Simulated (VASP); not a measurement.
# YIn (Pm-3m) in VASP: a series of runs, part 2 of 2

VASP 6.6.1. The steps go on from the part before.

## Step 4: Single point, r2SCAN

This run uses another cell than the first one, of 27.62 Å³/atom.

Input file POSCAR:

```
YIn
1.0
    3.8084579900      0.0000000000      0.0000000000
    0.0000000000      3.8084579900      0.0000000000
    0.0000000000      0.0000000000      3.8084579900
Y In
1 1
Direct
    0.5000000000      0.5000000000      0.5000000000
    0.0000000000      0.0000000000      0.0000000000
```

Input file INCAR.step1:

```
ALGO = Normal
EDIFF = 1E-4
ENCUT = 520
GGA = PE
ISMEAR = -1
LASPH = T
LCHARG = F
LREAL = F
LWAVE = T
NBANDS = 19
NELM = 80
PREC = Accurate
SIGMA = 0.1
```

Input file INCAR.step2:

```
ALGO = Normal
EDIFF = 1E-7
ENCUT = 520
ISIF = 2
ISMEAR = -1
ISTART = 1
LASPH = T
LCHARG = T
LELF = T
LMIXTAU = T
LREAL = F
LVHAR = T
LWAVE = F
METAGGA = R2SCAN
NBANDS = 19
NELM = 80
PREC = Accurate
SIGMA = 0.1
```

Input file KPOINTS:

```
k-points
0
Gamma
  9 9 9
```

Potentials or basis: VASP PAW PBE potentials, release 64 (Y_sv, In_d).

Command:

```sh
$ cat potpaw_PBE.64/Y_sv/POTCAR potpaw_PBE.64/In_d/POTCAR > POTCAR
$ cp INCAR.step1 INCAR
$ mpirun -np 1 vasp_std > vasp.out
$ cp INCAR.step2 INCAR
$ mpirun -np 1 vasp_std > vasp.out
```

OUTCAR:

```text
EDIFF = 1E-7
   ENCUT = 520
   ISIF = 2
   ISMEAR = -1
   ISTART = 1
   LASPH = T
   LREAL = F
   METAGGA = R2SCAN
   NELM = 80
   PREC = Accurate

 ion  position               nearest neighbor table
   1  0.500  0.500  0.500-   2 3.30   2 3.30   2 3.30   2 3.30   2 3.30   2 3.30   2 3.30   2 3.30

   2  0.000  0.000  0.000-   1 3.30   1 3.30   1 3.30   1 3.30   1 3.30   1 3.30   1 3.30   1 3.30

  LATTYP: Found a simple cubic cell.
 ALAT       =     3.8084579900

  Lattice vectors:

 A1 = (   3.8084579900,   0.0000000000,   0.0000000000)
 A2 = (   0.0000000000,   3.8084579900,   0.0000000000)
 A3 = (   0.0000000000,   0.0000000000,   3.8084579900)

Analysis of symmetry for initial positions (statically):
=====================================================================
 Subroutine PRICEL returns:
 Original cell was already a primitive cell.

 Routine SETGRP: Setting up the symmetry group for a
 simple cubic supercell.

 Subroutine GETGRP returns: Found 48 space group operations
 (whereof 48 operations were pure point group operations)
 out of a pool of 48 trial point group operations.

The static configuration has the point symmetry O_h .

Analysis of symmetry for dynamics (positions and initial velocities):
=====================================================================
 Subroutine PRICEL returns:
 Original cell was already a primitive cell.

 Routine SETGRP: Setting up the symmetry group for a
 simple cubic supercell.

 Subroutine GETGRP returns: Found 48 space group operations
 (whereof 48 operations were pure point group operations)
 out of a pool of 48 trial point group operations.

The dynamic configuration has the point symmetry O_h .

 Subroutine INISYM returns: Found 48 space group operations
 (whereof 48 operations are pure point group operations),
 and found     1 'primitive' translations

----------------------------------------------------------------------------------------

                                     Primitive cell

  volume of cell :      55.2392

  direct lattice vectors                    reciprocal lattice vectors
     3.808457990  0.000000000  0.000000000     0.262573462  0.000000000  0.000000000
     0.000000000  3.808457990  0.000000000     0.000000000  0.262573462  0.000000000
     0.000000000  0.000000000  3.808457990     0.000000000  0.000000000  0.262573462

  length of vectors
     3.808457990  3.808457990  3.808457990     0.262573462  0.262573462  0.262573462

  position of ions in fractional coordinates (direct lattice)
     0.500000000  0.500000000  0.500000000
     0.000000000  0.000000000  0.000000000

  ion indices of the primitive-cell ions
   primitive index   ion index
                 1           1
                 2           2

----------------------------------------------------------------------------------------

 KPOINTS: k-points

Automatic generation of k-mesh.
 Grid dimensions read from file:
 generate k-points for:    9    9    9

 Generating k-lattice:

  Cartesian coordinates                     Fractional coordinates (reciprocal lattice)
     0.029174829  0.000000000  0.000000000     0.111111111  0.000000000  0.000000000
     0.000000000  0.029174829  0.000000000     0.000000000  0.111111111  0.000000000
     0.000000000  0.000000000  0.029174829     0.000000000  0.000000000  0.111111111

  Length of vectors
     0.029174829  0.029174829  0.029174829

  Shift w.r.t. Gamma in fractional coordinates (k-lattice)
     0.000000000  0.000000000  0.000000000

 Subroutine IBZKPT returns following result:
 ===========================================

 Found     35 irreducible k-points:

 Following reciprocal coordinates:
            Coordinates               Weight
  0.000000  0.000000  0.000000      1.000000
  0.111111  0.000000  0.000000      6.000000
  0.222222  0.000000  0.000000      6.000000
  0.333333  0.000000  0.000000      6.000000
  0.444444  0.000000  0.000000      6.000000
  0.111111  0.111111  0.000000     12.000000
[... 16 lines left out ...]
  0.333333  0.333333  0.111111     24.000000
  0.444444  0.333333  0.111111     48.000000
 [... further k-points ...]
   k-points           NKPTS =     35   k-points in BZ     NKDIM =     35   number of bands    NBANDS=     19
   number of dos      NEDOS =    301   number of ions     NIONS =      2
   total plane-waves  NPLWV =  21952
   dimension x,y,z NGX =    28 NGY =   28 NGZ =   28
   dimension x,y,z NGXF=    56 NGYF=   56 NGZF=   56
   ions per type =               1   1
   NGX,Y,Z   is equivalent  to a cutoff of  12.22, 12.22, 12.22 a.u.
   NGXF,Y,Z  is equivalent  to a cutoff of  24.44, 24.44, 24.44 a.u.
 SYSTEM =  unknown system
   PREC   = accura    normal or accurate (medium, high low for compatibility)
   ISTART =      1    job   : 0-new  1-cont  2-samecut
   ICHARG =      0    charge: 1-file 2-atom 10-const
   ISPIN  =      1    spin polarized calculation?
   LNONCOLLINEAR =      F non collinear calculations
   LSORBIT =      F    spin-orbit coupling
   LASPH  =      T    aspherical Exc in radial PAW
   ENCUT  =  520.0 eV  38.22 Ry    6.18 a.u.   7.08  7.08  7.08*2*pi/ulx,y,z
   NELM   =     80;   NELMIN=  2; NELMDL=  0     # of ELM steps
   EDIFF  = 0.1E-06   stopping-criterion for ELM
   LREAL  =      F    real-space projection
   EDIFFG = 0.1E-05   stopping-criterion for IOM
   NSW    =      0    number of steps for IOM
   IBRION =     -1    ionic relax: 0-MD 1-quasi-New 2-CG
   NFREE  =      0    steps in history (QN), initial steepest desc. (CG)
   ISIF   =      2    stress and relaxation
   ISYM   =      2    0-nonsym 1-usesym 2-fastsym
   POTIM  = 0.5000    time-step for ionic-motion
   TEBEG  =    0.0;   TEEND  =   0.0 temperature during run
   PSTRESS=    0.0 pullay stress
   NELECT =      24.0000    total number of electrons
   NUPDOWN=      -1.0000    fix difference up-down
   EMIN   =  10.00;   EMAX   =-10.00  energy-range for DOS
   EFERMI =   0.00;   METHOD = LEGACY
   ISMEAR =    -1;   SIGMA  =   0.10  broadening in eV -4-tet -1-fermi 0-gaus
   EFERMI_NEDOS =   21; number of points for ismear=-14 and -15
   IALGO  =     38    algorithm
   IMIX   =      4    mixing-type and parameters
     AMIX     =   0.40;   BMIX     =  1.00
     AMIX_MAG =   1.60;   BMIX_MAG =  1.00
  volume/ion in A,a.u.               =      27.62       186.39
  Fermi-wavevector in a.u.,A,eV,Ry     =   1.239927  2.343122 20.917851  1.537419
  Thomas-Fermi vector in A             =   2.374389
   LORBIT       =      0    0 simple, 1 ext, 2 COOP (PROOUT), +10 PAW based schemes
   METAGGA = R2SCAN    functional components
   LHFCALC =     F    Hartree Fock is set to
   AEXX    =    0.0000 exact exchange contribution
   IVDW    =     0    specifies the selected vdW correction
   LEPSILON=     F    determine dielectric tensor
   LRPA    =     F    only Hartree local field effects (RPA)
 non-spin polarized calculation
  energy-cutoff  :      520.00
  volume of cell :       55.24
 maximum number of plane-waves:      1503
   NGX = 15   NGY = 15   NGZ = 15

 number of electron      23.9999987 magnetization

 Free energy of the ion-electron system (eV)
  ---------------------------------------------------
  ext. energy  EPLUGINS =         0.00000000
  ---------------------------------------------------
  free energy    TOTEN  =       -44.09462760 eV

  energy without entropy =      -44.05859439  energy(sigma->0) =      -44.07661100

 E-fermi :   5.7759     XC(G=0): -10.8522

 val. band max:        5.7060013307   @ k =   0.3333   0.1111   0.0000
 cond. band min:       5.8025356009   @ k =   0.3333   0.3333   0.3333
 fundamental gap:      0.0965342702
 Fermi energy:         5.7758932993

 k-point     1 :       0.0000    0.0000    0.0000
  band No.  band energies     occupation
      1     -39.0069      2.00000
      2     -18.2574      2.00000
      3     -18.2574      2.00000
      4     -18.2574      2.00000
      5      -9.2080      2.00000
      6      -9.2080      2.00000
[... 11 lines left out ...]
     18       9.3262      0.00000
     19      12.5620      0.00000
[... 485 lines left out ...]
 k-point    24 :       0.4444    0.3333    0.1111
  band No.  band energies     occupation
      1     -38.9867      2.00000
      2     -18.4195      2.00000
      3     -18.3745      2.00000
      4     -18.2500      2.00000
      5      -9.2013      2.00000
      6      -9.1636      2.00000
[... 11 lines left out ...]
     18      11.6949      0.00000
     19      12.7958      0.00000

 [... further k-points ...]

------------------------ aborting loop because EDIFF is reached ----------------------------------------

  FORCE on cell =-STRESS in cart. coord.  units (eV):
  Direction    XX          YY          ZZ          XY          YZ          ZX
  --------------------------------------------------------------------------------------
  -------------------------------------------------------------------------------------
  Total       -0.7752756     -0.7752756     -0.7752756      0.0000000      0.0000000      0.0000000
  in kB      -22.4863619    -22.4863619    -22.4863619      0.0000000      0.0000000      0.0000000
  external PRESSURE =     -22.4863619 kB  Pullay stress =       0.0000000 kB

 VOLUME and BASIS-vectors are now :
 -----------------------------------------------------------------------------
  energy-cutoff  :      520.00
  volume of cell :       55.24
      direct lattice vectors                 reciprocal lattice vectors
     3.808457990  0.000000000  0.000000000     0.262573462  0.000000000  0.000000000
     0.000000000  3.808457990  0.000000000     0.000000000  0.262573462  0.000000000
     0.000000000  0.000000000  3.808457990     0.000000000  0.000000000  0.262573462

 POSITION                                       TOTAL-FORCE (eV/Angst)
 -----------------------------------------------------------------------------------
      1.90423      1.90423      1.90423         0.000000      0.000000      0.000000
      0.00000      0.00000      0.00000         0.000000      0.000000      0.000000
 -----------------------------------------------------------------------------------
    total drift:                               -0.000000      0.000000      0.000000

  FREE ENERGIE OF THE ION-ELECTRON SYSTEM (eV)
  ---------------------------------------------------
  free  energy   TOTEN  =       -44.0946276040 eV

  energy  without entropy=      -44.0585943924  energy(sigma->0) =      -44.07661100
```

OUTCAR.step1:

```text
EDIFF = 1E-4
   ENCUT = 520
   GGA = PE
   ISMEAR = -1
   LASPH = T
   LREAL = F
[... 747 lines left out ...]
 -----------------------------------------------------------------------------------
      1.90423      1.90423      1.90423         0.000000      0.000000      0.000000
      0.00000      0.00000      0.00000         0.000000      0.000000      0.000000
 -----------------------------------------------------------------------------------
    total drift:                               -0.000000      0.000000      0.000000

  FREE ENERGIE OF THE ION-ELECTRON SYSTEM (eV)
  ---------------------------------------------------
  free  energy   TOTEN  =       -10.0135166628 eV

  energy  without entropy=       -9.9729574438  energy(sigma->0) =       -9.99323705
```

It took 73 s on 1 thread of Intel Xeon 8481C, shared host; peak memory 0.2 GiB.

Results:

- Free energy: -44.0946 eV
- Pressure: -2.2 GPa
- Band gap on the k mesh: zero (bands 12 and 13 overlap by 1.68 eV)

Caveat: the PAW data sets were made with another functional, which shifts forces and pressure a little; spin-orbit coupling is left out, which moves the levels of the heavy elements.

## Step 5: Relaxation of the atoms, r2SCAN

This run uses another cell than the first one, of 27.09 Å³/atom.

Input file POSCAR:

```
YIn
1.0
    3.7838866100      0.0000000000      0.0000000000
    0.0000000000      3.7838866100      0.0000000000
    0.0000000000      0.0000000000      3.7838866100
Y In
1 1
Direct
    0.5000000000      0.5000000000      0.5000000000
    0.0000000000      0.0000000000      0.0000000000
```

Input file INCAR.step1:

```
PREC = Accurate ; ENCUT = 520
ISMEAR = -1 ; SIGMA = 0.1
LREAL = F ; LASPH = T
NELM = 80 ; GGA = PE
ALGO = Normal ; EDIFF = 1E-4
LWAVE = T ; LCHARG = F
```

Input file INCAR.step2:

```
PREC = Accurate ; ENCUT = 520
EDIFF = 1E-7 ; ISMEAR = -1
SIGMA = 0.1 ; LREAL = F
LASPH = T ; NELM = 80
ALGO = Normal ; ISIF = 2
LWAVE = F ; LCHARG = F
METAGGA = R2SCAN ; LMIXTAU = T
IBRION = 2 ; NSW = 50
EDIFFG = -0.01 ; ISTART = 1
```

Input file KPOINTS:

```
regular mesh
0
Gamma
  9 9 9
```

Command:

```sh
$ cat potpaw_PBE.64/Y_sv/POTCAR potpaw_PBE.64/In_d/POTCAR > POTCAR
$ cp INCAR.step1 INCAR
$ mpirun -np 1 vasp_std > vasp.out
$ cp INCAR.step2 INCAR
$ mpirun -np 1 vasp_std > vasp.out
```

It took 1.8 min on 1 thread of Intel Xeon 8481C, shared host; peak memory 0.2 GiB.

It converged, with:

```
Free energy             : -44.1058 eV
Pressure after relaxing : -1.2 GPa
Band gap on the k mesh  : zero (bands 12 and 13 overlap by 1.66 eV)
```

Final structure:
```
CELL_PARAMETERS angstrom
3.78389 0.00000 0.00000
0.00000 3.78389 0.00000
0.00000 0.00000 3.78389
ATOMIC_POSITIONS crystal
Y 0.50000 0.50000 0.50000
In 0.00000 0.00000 0.00000
```

Levels at points of the mesh, in eV from the Fermi level:
| k point | band 10 | band 11 | band 12 | band 13 | band 14 | band 15 |
| --- | --- | --- | --- | --- | --- | --- |
| (0.00, 0.00, 0.00) | -8.49 | -0.33 | -0.33 | 2.94 | 2.94 | 2.94 |

Caveat: the relaxation stopped at its first step, so nothing moved; the PAW data sets were made with another functional, which shifts forces and pressure a little; spin-orbit coupling is left out, which moves the levels of the heavy elements.

## Step 6: Relaxation of the atoms, r2SCAN

This run uses another cell than the first one, of 27.62 Å³/atom.

Input file POSCAR:

```
YIn
1.0
    3.8084579900      0.0000000000      0.0000000000
    0.0000000000      3.8084579900      0.0000000000
    0.0000000000      0.0000000000      3.8084579900
Y In
1 1
Direct
    0.5000000000      0.5000000000      0.5000000000
    0.0000000000      0.0000000000      0.0000000000
```

Input file INCAR.step1:

```
  PREC = Accurate
  ENCUT = 520
  ISMEAR = -1
  SIGMA = 0.1
  LREAL = F
  LASPH = T
  NELM = 100
  GGA = PE
  ALGO = Normal
  EDIFF = 1E-4
  LWAVE = T
  LCHARG = F
```

Input file INCAR.step2:

```
  PREC = Accurate
  ENCUT = 520
  EDIFF = 1E-7
  ISMEAR = -1
  SIGMA = 0.1
  LREAL = F
  LASPH = T
  NELM = 100
  ALGO = Normal
  ISIF = 2
  LWAVE = F
  LCHARG = F
  METAGGA = R2SCAN
  LMIXTAU = T
  IBRION = 2
  NSW = 50
  EDIFFG = -0.01
  ISTART = 1
```

Input file KPOINTS:

```
Automatic mesh
0
Gamma
  9 9 9
```

Potentials or basis: VASP PAW PBE potentials, release 64 (Y_sv, In_d).

Command:

```sh
$ cat potpaw_PBE.64/Y_sv/POTCAR potpaw_PBE.64/In_d/POTCAR > POTCAR
$ cp INCAR.step1 INCAR
$ mpirun -np 1 vasp_std > vasp.out
$ cp INCAR.step2 INCAR
$ mpirun -np 1 vasp_std > vasp.out
```

It took 2.1 min on 1 thread of Intel Xeon 8481C, shared host; peak memory 0.2 GiB.

It converged, with:

* Free energy: -44.0946 eV
* Pressure after relaxing: -2.3 GPa
* Band gap on the k mesh: zero (bands 12 and 13 overlap by 1.68 eV)

Final structure:
```
Y In
1.0
     3.80846    0.00000    0.00000
     0.00000    3.80846    0.00000
     0.00000    0.00000    3.80846
Y In
1 1
Direct
  0.50000 0.50000 0.50000
  0.00000 0.00000 0.00000
```

Levels at points of the mesh, in eV from the Fermi level:
```csv
k point,band 9,band 10,band 11,band 12,band 13,band 14,band 15,band 16
"(0.00, 0.00, 0.00)",-14.90,-8.40,-0.31,-0.31,2.88,2.88,2.88,3.55
```

Caveat: the relaxation stopped at its first step, so nothing moved; the PAW data sets were made with another functional, which shifts forces and pressure a little; spin-orbit coupling is left out, which moves the levels of the heavy elements.

## Step 7: Summary

| task | cell | gap on the mesh (eV) | pressure (GPa) |
| --- | --- | --- | --- |
| relaxation of the atoms | atoms relaxed from a = 3.833 Å, 2 atoms | none | -3.2 |
| single point | a = 3.759 Å, 2 atoms | none | -0.1 |
| single point | a = 3.808 Å, 2 atoms | none | -2.2 |
| relaxation of the atoms | atoms relaxed from a = 3.784 Å, 2 atoms | none | -1.2 |
| relaxation of the atoms | atoms relaxed from a = 3.808 Å, 2 atoms | none | -2.3 |

Alike in all rows: level r2SCAN; potentials or basis VASP PAW PBE potentials, release 64 (Y_sv, In_d); no spin polarisation; k mesh 9 × 9 × 9; cutoff (eV) 520; smearing fermi-dirac 0.1 eV.

Caveats: the PAW data sets were made with another functional, which shifts forces and pressure a little; spin-orbit coupling is left out, which moves the levels of the heavy elements; the relaxation stopped at its first step, so nothing moved (at least some runs).

Total energies depend on the potentials used, so only differences within one code and one set of settings carry meaning.

The gap in the log of VASP goes by the Fermi energy; the results here count the filled bands.